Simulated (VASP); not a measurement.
# H2CClF: interstitial H from one void to a neighbouring one, part 2 of 5

How hard is this move in H2CClF: interstitial H from one void to a neighbouring one? Both ends are relaxed first, then a band of images between them. The start is a cell from a database of measured crystal structures.

VASP 6.6.1, plane waves and PAW; the level of theory is named at each step.

So far. Step 2 (Relax the host): The run ended after 33 ionic steps, 0.166 eV below its first step, once forces and stress met EDIFFG = -0.03. Step 2 (Relax the host): An edge changed by 7 % against the database cell.

**3. Relax the host again, on a new basis**

Level of this step: LDA; plane waves and PAW (Cl, F, C, H) (VASP).

The volume changed by more than 5 %, so the plane waves of the start no longer fit; a second relaxation removes that error.

Input file INCAR:

```
SYSTEM = H2CClF
PREC = Normal
ENCUT = 520
EDIFF = 1E-05
NELM = 120
ISMEAR = 0
SIGMA = 0.1
LREAL = Auto
ALGO = Fast
GGA = CA
NBANDS = 30
LORBIT = 11
LWAVE = .FALSE.
LCHARG = .FALSE.
KPAR = 3
LASPH = .TRUE.
IBRION = 2
NSW = 30
ISIF = 3
EDIFFG = -0.03
POTIM = 0.4
```

Input file POSCAR:

```
H2CClF
1.0
    4.7437761552      0.0000000000     -0.0547400515
    0.0000000000      3.8769136772      0.0000000000
   -2.0688444993      0.0000000000      6.1560845606
Cl F C H
2 2 2 4
Direct
    0.8326972398      0.5003189742      0.6272891855
    0.1673027602      0.0003189742      0.3727108145
    0.7460911404      0.4433870729      0.9954074016
    0.2539088596      0.9433870729      0.0045925984
    0.6512024867      0.6411936868      0.8085498972
    0.3487975133      0.1411936868      0.1914501028
    0.4092381445      0.6042756992      0.7300736148
    0.5907618555      0.1042756992      0.2699263852
    0.7144971387      0.9113245670      0.8519671656
    0.2855028613      0.4113245670      0.1480328344
```

Input file KPOINTS:

```
Automatic mesh
0
Gamma
4 4 3
0 0 0
```

Potentials, in the order of the species: Cl, F, C and H (LDA family, release 64).

Run with:

```
$ mpirun -np 3 vasp_std
```

Log:

```text
[... set-up lines as in an earlier step ...]
 entering main loop
       N       E                     dE             d eps       ncg     rms          rms(c)
DAV:   1     0.212560322430E+03    0.21256E+03   -0.20171E+04  1260   0.121E+03
DAV:   2    -0.363856896355E+02   -0.24895E+03   -0.24190E+03  1558   0.259E+02
DAV:   3    -0.515939122709E+02   -0.15208E+02   -0.15132E+02  1688   0.685E+01
DAV:   4    -0.517443873174E+02   -0.15048E+00   -0.15032E+00  1564   0.778E+00
DAV:   5    -0.517465643002E+02   -0.21770E-02   -0.21768E-02  1634   0.902E-01    0.170E+01
RMM:   6    -0.495588921602E+02    0.21877E+01   -0.23024E+00  1260   0.750E+00    0.871E+00
RMM:   7    -0.490550755095E+02    0.50382E+00   -0.10555E+00  1260   0.501E+00    0.276E+00
RMM:   8    -0.490287992466E+02    0.26276E-01   -0.14180E-01  1260   0.192E+00    0.672E-01
RMM:   9    -0.490280177119E+02    0.78153E-03   -0.12032E-02  1260   0.635E-01    0.182E-01
RMM:  10    -0.490278056813E+02    0.21203E-03   -0.24944E-03  1261   0.306E-01    0.573E-02
RMM:  11    -0.490278137756E+02   -0.80943E-05   -0.36937E-04  1277   0.116E-01    0.364E-02
RMM:  12    -0.490278188654E+02   -0.50898E-05   -0.14022E-04  1221   0.665E-02    0.119E-02
RMM:  13    -0.490278171932E+02    0.16722E-05   -0.32219E-05   996   0.323E-02
   1 F= -.49027817E+02 E0= -.49027817E+02  d E =-.490278E+02
 curvature:   0.00 expect dE= 0.000E+00 dE for cont linesearch  0.000E+00
 trial: gam= 0.00000 g(F)=  0.113E-03 g(S)=  0.106E-03 ort = 0.000E+00 (trialstep = 0.100E+01)
 search vector abs. value=  0.219E-03
 reached required accuracy - stopping structural energy minimisation
```

The job ended after 16 s (3 MPI ranks of Intel Xeon Platinum 8488C (Sapphire Rapids), shared host; peak memory 0.47 GiB; 45 s of CPU time).

OUTCAR, selected parts (step 3):

```text
  LATTYP: Found a simple monoclinic cell.
 ALAT       =     4.7440919768
 B/A-ratio  =     0.8172087928
 C/A-ratio  =     1.3689490644
 COS(beta)  =    -0.3294734733

 Found     21 irreducible k-points:

   k-points           NKPTS =     21   k-points in BZ     NKDIM =     21   number of bands    NBANDS=     30

   dimension x,y,z NGX =    28 NGY =   24 NGZ =   36
   dimension x,y,z NGXF=    56 NGYF=   48 NGZF=   72

   ENCUT  =  520.0 eV  38.22 Ry    6.18 a.u.   8.82  7.21 12.08*2*pi/ulx,y,z

   NELECT =      40.0000    total number of electrons

 E-fermi :  -0.2208

 k-point     1 :       0.0000    0.0000    0.0000
  band No.  band energies     occupation
    ...
     16      -2.9788      2.00000
     17      -1.8850      2.00000
     18      -1.8563      2.00000
     19      -1.7696      2.00000
     20      -1.1608      2.00000
     21       5.4638      0.00000
     22       5.7114      0.00000
     23       6.3623      0.00000
     24       7.3591      0.00000
     25       7.4328      0.00000
    ...

 k-point     2 :       0.2500    0.0000   -0.0000
  band No.  band energies     occupation
    ...
     16      -2.8436      2.00000
     17      -1.7230      2.00000
     18      -1.6549      2.00000
     19      -1.3668      2.00000
     20      -1.0937      2.00000
     21       5.2735      0.00000
     22       5.6387      0.00000
     23       6.3587      0.00000
     24       7.2102      0.00000
     25       7.4574      0.00000
    ...

  Total       -0.0460257      0.0111818      0.0564067      0.0000000      0.0000000      0.1049993
  in kB       -0.6538586      0.1588533      0.8013341      0.0000000      0.0000000      1.4916583
  external PRESSURE =       0.1021096 kB  Pullay stress =       0.0000000 kB

 POSITION                                       TOTAL-FORCE (eV/Angst)
 -----------------------------------------------------------------------------------
      2.65237      1.93969      3.81606        -0.009433      0.002582      0.010924
      0.02257      0.00124      2.28528         0.009433      0.002582     -0.010924
      1.47995      1.71897      6.08697         0.002321     -0.013364      0.008612
      1.19499      3.65743      0.01437        -0.002321     -0.013364     -0.008612
      1.41639      2.48585      4.94185        -0.021322      0.005616     -0.003654
      1.25854      0.54740      1.15949         0.021322      0.005616      0.003654
      0.43093      2.34272      4.47199        -0.010928     -0.009425     -0.005274
      2.24401      0.40427      1.62935         0.010928     -0.009425      0.005274
      1.62683      3.53313      5.20567         0.006244      0.014590     -0.002147
      1.04810      1.59467      0.89567        -0.006244      0.014590      0.002147
 -----------------------------------------------------------------------------------
    total drift:                               -0.000007     -0.040412      0.000021

  FREE ENERGIE OF THE ION-ELECTRON SYSTEM (eV)
  ---------------------------------------------------
  free  energy   TOTEN  =       -49.0278171932 eV

  energy  without entropy=      -49.0278171932  energy(sigma->0) =      -49.02781719

 total charge
# of ion       s       p       d       tot
------------------------------------------
    1        1.601   3.504   0.000   5.105
    2        1.601   3.504   0.000   5.105
    3        1.739   4.354   0.000   6.093
    4        1.739   4.354   0.000   6.093
    5        0.832   1.634   0.000   2.466
    6        0.832   1.634   0.000   2.466
    7        0.624   0.048   0.000   0.672
    8        0.624   0.048   0.000   0.672
    9        0.624   0.048   0.000   0.672
   10        0.624   0.048   0.000   0.672
--------------------------------------------------
tot         10.839  19.178   0.000  30.017

[... 4 parts as in an earlier step ...]

[... 7 further parts left out ...]
```

CONTCAR:

```
H2CClF
   1.00000000000000
     4.7437761552000000    0.0000000000000000   -0.0547400515000000
     0.0000000000000000    3.8769136772000001    0.0000000000000000
    -2.0688444992999999    0.0000000000000000    6.1560845606000001
  Cl              F               C               H
     2     2     2     4
Direct
     0.8326972397999981    0.5003189741999989    0.6272891854999969
     0.1673027602000019    0.0003189741999989    0.3727108145000031
     0.7460911403999972    0.4433870729000020    0.9954074015999979
     0.2539088596000028    0.9433870729000020    0.0045925984000021
     0.6512024867000008    0.6411936868000012    0.8085498972000025
     0.3487975132999992    0.1411936868000012    0.1914501027999975
     0.4092381445000015    0.6042756992000022    0.7300736147999984
     0.5907618554999985    0.1042756992000022    0.2699263852000016
     0.7144971386999970    0.9113245670000012    0.8519671656000014
     0.2855028613000030    0.4113245670000012    0.1480328343999986
```

Little changed from the start: no atom moved by 0.005 Å and no cell edge by 0.1 %.

Numbers from this step:

| Property | Result |
| --- | --- |
| electronic cycles | 13 |
| free energy (TOTEN) | -49.03 eV |
| Fermi energy | -0.2208 eV |
| gap on the k-mesh | 5.917 eV |
| least direct gap on the k-mesh | 6.023 eV |

The start already met the threshold, so nothing moved.

**4. Relax the start**

This step: LDA, spin-polarised, with small moments to start from; plane waves and PAW (Cl, F, C, H) (VASP 6.6.1).

System of this step: H9C4Cl4F4. The cell holds 21 atoms: 4 Cl, 4 F, 4 C and 9 H. Cell: a = 6.127 Å, b = 6.127 Å, c = 6.494 Å, α = 75.2°, β = 104.8°, γ = 101.5°. It derives from H2CClF. Nearest the centre at fractional (0.125, 0.125, 0.500): H21 at 1.44 Å, Cl3 at 1.62 Å, Cl2 at 1.67 Å, H16 at 2.11 Å, H13 at 2.42 Å, C11 at 3.06 Å, C12 at 3.07 Å, H19 at 3.08 Å.

A path needs two true minima; the start is relaxed with symmetry off.

Input file INCAR:

```
SYSTEM = H9C4Cl4F4
PREC = Normal
ENCUT = 400
EDIFF = 1E-05
NELM = 120
ISMEAR = 0
SIGMA = 0.05
LREAL = Auto
ALGO = Fast
GGA = CA
NBANDS = 74
ISPIN = 2
MAGMOM = 0 0.6 0.6 0 0 0 0 0 0 0 0 0 0 0 0 0 0 0 0 0 0.6
LORBIT = 11
LWAVE = .FALSE.
LCHARG = .FALSE.
NCORE = 3
LASPH = .TRUE.
IBRION = 2
NSW = 60
ISIF = 2
EDIFFG = -0.05
POTIM = 0.4
MAXMIX = 40
ISYM = 0
```

Input file POSCAR:

```
H9C4Cl4F4
1.0
    4.7437761552      3.8769136772     -0.0547400515
   -4.7437761552      3.8769136772      0.0547400515
   -2.0688444993      0.0000000000      6.1560845606
Cl F C H
4 4 4 9
Direct
    0.6695937056      0.8349637851      0.6283799010
    0.1664030308      0.3385864413      0.6286959765
    0.0844327498      0.9188840632      0.3738796467
    0.5848954489      0.4155701483      0.3745049701
    0.5924175145      0.8501291478      0.9938072692
    0.0959008695      0.3476911195      0.9944761015
    0.5963356629      0.3457246213      0.0045897266
    0.1021185714      0.8479442436      0.0078656233
    0.6354638751      0.9959848785      0.8078778489
    0.1460102561      0.4962855600      0.8092427961
    0.2463405741      0.8891164837      0.1902982621
    0.7514582307      0.3930716304      0.1936895416
    0.5015372667      0.0942364367      0.7306004507
    0.0033359193      0.5946081865      0.7278493969
    0.3448595622      0.7545424064      0.2696031697
    0.8474525614      0.2570067180      0.2682787256
    0.8166941965      0.0992276715      0.8530359473
    0.3127098710      0.6023891019      0.8503009417
    0.3481600454      0.0576354460      0.1510484256
    0.8449270255      0.5599555673      0.1470083068
    0.0001195993      0.0012876610      0.6634653295
```

Input file KPOINTS:

```
Automatic mesh
0
Gamma
2 2 2
0 0 0
```

Run with:

```
$ mpirun -np 3 vasp_std
```

Log:

```text
[banner, memory and clock lines left out]
running    3 mpi-ranks, on    1 nodes
 distrk:  each k-point on    3 cores,    1 groups
 distr:  one band on    3 cores,    1 groups

 POSCAR found type information on POSCAR ClF C H
 POSCAR found :  4 types and      21 ions
 LDA part: xc-table for (Slater(with rela. corr.)+CA(PZ))
 , standard interpolation
 POSCAR, INCAR and KPOINTS ok, starting setup
 FFT: planning ... GRIDC
 FFT: planning ... GRID_SOFT
 FFT: planning ... GRID
 WAVECAR not read
 entering main loop
       N       E                     dE             d eps       ncg     rms          rms(c)
DAV:   1     0.360335993992E+03    0.36034E+03   -0.33252E+04  2368   0.801E+02
DAV:   2    -0.757241740988E+02   -0.43606E+03   -0.41839E+03  2912   0.215E+02
DAV:   3    -0.103592390814E+03   -0.27868E+02   -0.27588E+02  2920   0.542E+01
DAV:   4    -0.103888668497E+03   -0.29628E+00   -0.29598E+00  2840   0.636E+00
DAV:   5    -0.103892664260E+03   -0.39958E-02   -0.39951E-02  2984   0.699E-01    0.256E+01
RMM:   6    -0.996363657763E+02    0.42563E+01   -0.34924E+00  2368   0.543E+00    0.131E+01
RMM:   7    -0.986255190534E+02    0.10108E+01   -0.14818E+00  2368   0.365E+00    0.563E+00
RMM:   8    -0.985604398425E+02    0.65079E-01   -0.20365E-01  2368   0.145E+00    0.230E+00
RMM:   9    -0.985582841063E+02    0.21557E-02   -0.30298E-02  2368   0.560E-01    0.711E-01
RMM:  10    -0.985558541527E+02    0.24300E-02   -0.60930E-03  2368   0.256E-01    0.276E-01
RMM:  11    -0.985560430254E+02   -0.18887E-03   -0.13310E-03  2368   0.130E-01    0.104E-01
RMM:  12    -0.985560126192E+02    0.30406E-04   -0.17917E-04  2368   0.510E-02    0.474E-02
RMM:  13    -0.985560164992E+02   -0.38800E-05   -0.44035E-05  2287   0.223E-02
   1 F= -.98556016E+02 E0= -.98556016E+02  d E =-.985560E+02  mag=     0.9999
 curvature:   0.00 expect dE= 0.000E+00 dE for cont linesearch  0.000E+00
 trial: gam= 0.00000 g(F)=  0.143E+01 g(S)=  0.000E+00 ort = 0.000E+00 (trialstep = 0.100E+01)
 search vector abs. value=  0.143E+01
 bond charge predicted
       N       E                     dE             d eps       ncg     rms          rms(c)
DAV:   1    -0.978188853429E+02    0.73713E+00   -0.12309E+02  2368   0.394E+01    0.457E+00
RMM:   2    -0.980834589905E+02   -0.26457E+00   -0.35085E+00  2368   0.655E+00    0.212E+00
RMM:   3    -0.980664299271E+02    0.17029E-01   -0.24577E-01  2368   0.199E+00    0.115E+00
RMM:   4    -0.980593136402E+02    0.71163E-02   -0.41188E-02  2368   0.771E-01    0.429E-01
RMM:   5    -0.980597886624E+02   -0.47502E-03   -0.58400E-03  2368   0.295E-01    0.195E-01
RMM:   6    -0.980598118040E+02   -0.23142E-04   -0.10463E-03  2368   0.120E-01    0.109E-01
RMM:   7    -0.980597904637E+02    0.21340E-04   -0.22016E-04  2366   0.545E-02    0.324E-02
RMM:   8    -0.980597959865E+02   -0.55228E-05   -0.47961E-05  2288   0.249E-02
   2 F= -.98059796E+02 E0= -.98059796E+02  d E =0.496221E+00  mag=     1.0000
[... from here on, the cycles between the ionic steps are left out ...]
   3 F= -.98811685E+02 E0= -.98811685E+02  d E =-.255669E+00  mag=     1.0000
   4 F= -.98848867E+02 E0= -.98848867E+02  d E =-.371822E-01  mag=     1.0000
   5 F= -.98849129E+02 E0= -.98849129E+02  d E =-.374435E-01  mag=     1.0000
   6 F= -.98886164E+02 E0= -.98886164E+02  d E =-.370357E-01  mag=     1.0000
   7 F= -.98895496E+02 E0= -.98895496E+02  d E =-.463677E-01  mag=     1.0000
   8 F= -.98912066E+02 E0= -.98912066E+02  d E =-.165699E-01  mag=     1.0000
   9 F= -.98930839E+02 E0= -.98930839E+02  d E =-.353427E-01  mag=     1.0000
  10 F= -.98931702E+02 E0= -.98931702E+02  d E =-.362060E-01  mag=     1.0000
  11 F= -.98943903E+02 E0= -.98943903E+02  d E =-.122007E-01  mag=     1.0000
  12 F= -.98951525E+02 E0= -.98951525E+02  d E =-.198233E-01  mag=     1.0000
  13 F= -.98962378E+02 E0= -.98962378E+02  d E =-.108523E-01  mag=     1.0000
  14 F= -.98973926E+02 E0= -.98973926E+02  d E =-.224009E-01  mag=     1.0000
  15 F= -.98974803E+02 E0= -.98974803E+02  d E =-.232778E-01  mag=     1.0000
  16 F= -.98983086E+02 E0= -.98983086E+02  d E =-.828301E-02  mag=     1.0000
  17 F= -.98986538E+02 E0= -.98986538E+02  d E =-.117344E-01  mag=     1.0000
  18 F= -.98993177E+02 E0= -.98993177E+02  d E =-.663935E-02  mag=     1.0000
  19 F= -.98993792E+02 E0= -.98993792E+02  d E =-.725437E-02  mag=     1.0000
  20 F= -.98999562E+02 E0= -.98999562E+02  d E =-.577014E-02  mag=     1.0000
  21 F= -.99002718E+02 E0= -.99002718E+02  d E =-.892572E-02  mag=     1.0000
  22 F= -.99002043E+02 E0= -.99002043E+02  d E =-.825097E-02  mag=     1.0000
  23 F= -.99003547E+02 E0= -.99003547E+02  d E =-.975518E-02  mag=     1.0000
  24 F= -.99008070E+02 E0= -.99008070E+02  d E =-.452286E-02  mag=     1.0000
  25 F= -.99013612E+02 E0= -.99013612E+02  d E =-.100651E-01  mag=     1.0000
  26 F= -.99016784E+02 E0= -.99016784E+02  d E =-.317175E-02  mag=     1.0000
  27 F= -.99017184E+02 E0= -.99017184E+02  d E =-.357172E-02  mag=     1.0000
  28 F= -.99020022E+02 E0= -.99020022E+02  d E =-.283767E-02  mag=     1.0000
  29 F= -.99021263E+02 E0= -.99021263E+02  d E =-.407870E-02  mag=     1.0000
  30 F= -.99021502E+02 E0= -.99021502E+02  d E =-.431848E-02  mag=     1.0000
  31 F= -.99024263E+02 E0= -.99024263E+02  d E =-.276062E-02  mag=     1.0000
  32 F= -.99024675E+02 E0= -.99024675E+02  d E =-.317301E-02  mag=     1.0000
  33 F= -.99026059E+02 E0= -.99026059E+02  d E =-.138356E-02  mag=     1.0000
  34 F= -.99026053E+02 E0= -.99026053E+02  d E =-.137750E-02  mag=     1.0000
  35 F= -.99027355E+02 E0= -.99027355E+02  d E =-.130229E-02  mag=     1.0000
  36 F= -.99027934E+02 E0= -.99027934E+02  d E =-.188078E-02  mag=     1.0000
  37 F= -.99028913E+02 E0= -.99028913E+02  d E =-.979195E-03  mag=     1.0000
  38 F= -.99029501E+02 E0= -.99029501E+02  d E =-.156678E-02  mag=     1.0000
  39 F= -.99030089E+02 E0= -.99030089E+02  d E =-.215556E-02  mag=     1.0000
  40 F= -.99031141E+02 E0= -.99031141E+02  d E =-.105128E-02  mag=     1.0000
  41 F= -.99032539E+02 E0= -.99032539E+02  d E =-.244957E-02  mag=     1.0000
  42 F= -.99033593E+02 E0= -.99033593E+02  d E =-.105415E-02  mag=     1.0000
  43 F= -.99034438E+02 E0= -.99034438E+02  d E =-.189921E-02  mag=     1.0000
  44 F= -.99035222E+02 E0= -.99035222E+02  d E =-.268297E-02  mag=     1.0000
  45 F= -.99036383E+02 E0= -.99036383E+02  d E =-.116095E-02  mag=     1.0000
  46 F= -.99036506E+02 E0= -.99036506E+02  d E =-.128425E-02  mag=     1.0000
  47 F= -.99036546E+02 E0= -.99036546E+02  d E =-.132447E-02  mag=     1.0000
 curvature:  -2.50 expect dE=-0.319E-02 dE for cont linesearch -0.985E-06
 trial: gam= 0.36318 g(F)=  0.127E-02 g(S)=  0.000E+00 ort = 0.108E-03 (trialstep = 0.507E+00)
 search vector abs. value=  0.528E-02
 bond charge predicted
       N       E                     dE             d eps       ncg     rms          rms(c)
DAV:   1    -0.990367643901E+02   -0.21794E-03   -0.14260E-01  2368   0.139E+00    0.977E-02
RMM:   2    -0.990371893486E+02   -0.42496E-03   -0.43168E-03  2368   0.229E-01    0.620E-02
RMM:   3    -0.990371816285E+02    0.77201E-05   -0.28647E-04  2368   0.693E-02    0.539E-02
RMM:   4    -0.990371520594E+02    0.29569E-04   -0.34407E-05  2160   0.232E-02    0.390E-02
RMM:   5    -0.990371450172E+02    0.70422E-05   -0.48430E-06  1651   0.822E-03
  48 F= -.99037145E+02 E0= -.99037145E+02  d E =-.598698E-03  mag=     1.0000
 ZBRENT: can't locate minimum, use default step
 trial-energy change:   -0.000599  1 .order   -0.000584   -0.000665   -0.000502
 step:   2.0271(harm=  2.0719)  dis= 0.00872  next Energy=   -99.037906 (dE=-0.136E-02)
 reached required accuracy - stopping structural energy minimisation
```

Wall time 14 min (3 MPI ranks); peak memory 0.47 GiB; 42 min of CPU time.

[end of part 2 of 5]

[Lines on the potential files, build, host, timing and source positions are cut from VASP's logs without a mark.]

[Logs are printed without paths, hosts, clocks, repeated set-up lines and the standing remarks that a program may print on its own settings, such as how far it seeks lower states.]

[Hosts, paths, dates, database ids (printed as entryN), source tags and the programs' standing remarks are cut or masked in the printed files.]

[Runs that stopped without an error message from VASP are left out.]
